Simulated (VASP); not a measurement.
# ScIn (P4/mmm) in VASP: a series of runs, part 2 of 2

VASP 6.6.1. Earlier steps stand in the parts before.

### Step 3. Single point, PBEsol

This run uses another cell than the first one, of 23.25 Å³/atom, 1.030 times its volume.

Input file INCAR:

```
SYSTEM = ScIn
PREC     = Accurate       ! precision mode
ENCUT    = 520            ! plane-wave cutoff, eV
EDIFF    = 1E-6           ! SCF threshold, eV
ISMEAR   = -1             ! smearing method
SIGMA    = 0.05           ! smearing width, eV
LREAL    = .FALSE.        ! projectors in reciprocal space
LASPH    = .TRUE.         ! aspherical terms in the spheres
NELM     = 60             ! most SCF steps
ALGO     = Normal         ! electronic algorithm
ISIF     = 2              ! what is computed and relaxed
LWAVE    = .FALSE.        ! write WAVECAR
LCHARG   = .FALSE.        ! write CHGCAR
GGA      = PS             ! functional
NBANDS   = 19             ! bands
```

Input file KPOINTS:

```
regular mesh
0
G
  7 7 5
  0 0 0
```

Input file POSCAR:

```
ScIn
1.0
    3.2369835056      0.0000000000      0.0000000000
    0.0000000000      3.2369835056      0.0000000000
    0.0000000000      0.0000000000      4.4373747673
Sc In
1 1
Direct
    0.0000000000      0.0000000000      0.0000000000
    0.5000000000      0.5000000000      0.5000000000
```

Potentials or basis: VASP PAW PBE potentials, release 64 (Sc_sv, In_d).

The run is started by

```sh
cat potpaw_PBE.64/Sc_sv/POTCAR potpaw_PBE.64/In_d/POTCAR > POTCAR
mpirun -np 1 vasp_std > vasp.out
```

OUTCAR:

```text
SYSTEM = ScIn
   PREC = Accurate
   ENCUT = 520
   EDIFF = 1E-6
   ISMEAR = -1
   LREAL = .FALSE.
   LASPH = .TRUE.
   NELM = 60
   ISIF = 2
   GGA = PS

 ion  position               nearest neighbor table
   1  0.000  0.000  0.000-   2 3.19   2 3.19   2 3.19   2 3.19   2 3.19   2 3.19   2 3.19   2 3.19

   2  0.500  0.500  0.500-   1 3.19   1 3.19   1 3.19   1 3.19   1 3.19   1 3.19   1 3.19   1 3.19

  LATTYP: Found a simple tetragonal cell.
 ALAT       =     3.2369835056
 C/A-ratio  =     1.3708363851

  Lattice vectors:

[... 190 lines left out ...]
      5      -8.0731      2.00000
      6      -7.8678      2.00000
[... 505 lines left out ...]
      6      -7.8720      2.00000
[... 11 lines left out ...]
     18      11.3195      0.00000
     19      15.6933      0.00000

 [... further k-points ...]
[... 5 lines left out ...]
  --------------------------------------------------------------------------------------
  -------------------------------------------------------------------------------------
  Total       -1.2743270     -1.2743270     -1.7308256      0.0000000      0.0000000      0.0000000
  in kB      -43.9121194    -43.9121194    -59.6426319      0.0000000      0.0000000      0.0000000
  external PRESSURE =     -49.1556236 kB  Pullay stress =       0.0000000 kB

 VOLUME and BASIS-vectors are now :
 -----------------------------------------------------------------------------
  energy-cutoff  :      520.00
  volume of cell :       46.50
      direct lattice vectors                 reciprocal lattice vectors
     3.236983506  0.000000000  0.000000000     0.308929594  0.000000000  0.000000000
     0.000000000  3.236983506  0.000000000     0.000000000  0.308929594  0.000000000
     0.000000000  0.000000000  4.437374767     0.000000000  0.000000000  0.225358473

 POSITION                                       TOTAL-FORCE (eV/Angst)
 -----------------------------------------------------------------------------------
      0.00000      0.00000      0.00000         0.000000      0.000000      0.000000
      1.61849      1.61849      2.21869         0.000000      0.000000      0.000000
 -----------------------------------------------------------------------------------
    total drift:                                0.000000      0.000000     -0.000000

  FREE ENERGIE OF THE ION-ELECTRON SYSTEM (eV)
  ---------------------------------------------------
  free  energy   TOTEN  =       -10.5323849499 eV

  energy  without entropy=      -10.5155497160  energy(sigma->0) =      -10.52396733
```

stdout:

```text
POSCAR found type information on POSCAR ScIn
 POSCAR found :  2 types and       2 ions
 scaLAPACK will be used
 -----------------------------------------------------------------------------
|                                                                             |
|                                                                             |
|     You enforced a specific xc type in the INCAR file but a different       |
|     I HOPE YOU KNOW WHAT YOU ARE DOING!                                     |
|                                                                             |
 -----------------------------------------------------------------------------

 LDA part: xc-table for (Slater+PW92), standard interpolation
 POSCAR, INCAR and KPOINTS ok, starting setup
 FFT: planning ... GRIDC
 FFT: planning ... GRID_SOFT
 FFT: planning ... GRID
 WAVECAR not read
 entering main loop
```

It took 15 s on 1 thread of Intel Xeon 6975P-C, shared host; peak memory 0.17 GiB.

What came out:

* Free energy: -10.5324 eV
* Pressure: -4.9 GPa
* Band gap on the k mesh: zero (band 12 reaches 6.53 eV, above the bottom of band 13 at 6.18 eV)

Stress tensor (GPa, compression positive):
```
-4.39  0.00  0.00
 0.00 -4.39  0.00
 0.00  0.00 -5.96
```

Caveat: the PAW data sets were made with another functional, which shifts forces and pressure a little; spin-orbit coupling is left out, which moves the levels of the heavy elements.

### Step 4. Single point, PBEsol

This run uses another cell than the first one, of 23.92 Å³/atom, 1.059 times its volume.

Input file INCAR:

```
SYSTEM = ScIn
PREC = Accurate
ENCUT = 520
EDIFF = 1E-7
ISMEAR = -1
SIGMA = 0.05
LREAL = .False.
LASPH = .True.
NELM = 100
ALGO = Normal
ISIF = 2
LWAVE = .False.
LCHARG = .False.
GGA = PS
NBANDS = 19
```

Input file KPOINTS:

```
regular mesh
0
Gamma
  7 7 5
  0 0 0
```

Input file POSCAR:

```
ScIn
1.0
    3.2678137755      0.0000000000      0.0000000000
    0.0000000000      3.2678137755      0.0000000000
    0.0000000000      0.0000000000      4.4796380230
Sc In
1 1
Direct
    0.0000000000      0.0000000000      0.0000000000
    0.5000000000      0.5000000000      0.5000000000
```

The run is started by

```sh
cat potpaw_PBE.64/Sc_sv/POTCAR potpaw_PBE.64/In_d/POTCAR > POTCAR
mpirun -np 1 vasp_std > vasp.out
```

It took 17 s on 1 thread of Intel Xeon 6975P-C, shared host; peak memory 0.17 GiB.

The run converged. Its results:

- Free energy: -10.4858 eV
- Pressure: -6.3 GPa
- Band gap on the k mesh: zero (band 12 reaches 6.28 eV, above the bottom of band 13 at 5.92 eV)

Stress tensor (GPa, compression positive):
```
-5.79  0.00  0.00
 0.00 -5.79  0.00
 0.00  0.00 -7.42
```

Levels at points of the mesh, in eV from the Fermi level:
| k point | band 9 | band 10 | band 11 | band 12 | band 13 | band 14 | band 15 | band 16 |
| --- | --- | --- | --- | --- | --- | --- | --- | --- |
| (0.00, 0.00, 0.00) | -13.97 | -8.32 | -0.80 | -0.28 | -0.09 | 2.28 | 2.28 | 2.93 |

Caveat: the PAW data sets were made with another functional, which shifts forces and pressure a little; spin-orbit coupling is left out, which moves the levels of the heavy elements.

### Step 5. Summary

| cell | gap on the mesh (eV) | pressure (GPa) |
| --- | --- | --- |
| a = 3.206, b = 3.206, c = 4.394 Å, 2 atoms | none | -3.2 |
| a = 3.237, b = 3.237, c = 4.437 Å, 2 atoms | none | -4.9 |
| a = 3.268, b = 3.268, c = 4.480 Å, 2 atoms | none | -6.3 |

Alike in all rows: task single point; level PBEsol; potentials or basis VASP PAW PBE potentials, release 64 (Sc_sv, In_d); no spin polarisation; k mesh 7 × 7 × 5; cutoff (eV) 520; smearing fermi-dirac 0.05 eV.

Caveats: the PAW data sets were made with another functional, which shifts forces and pressure a little; spin-orbit coupling is left out, which moves the levels of the heavy elements.

Absolute energies hang on the potentials; compare differences alone.
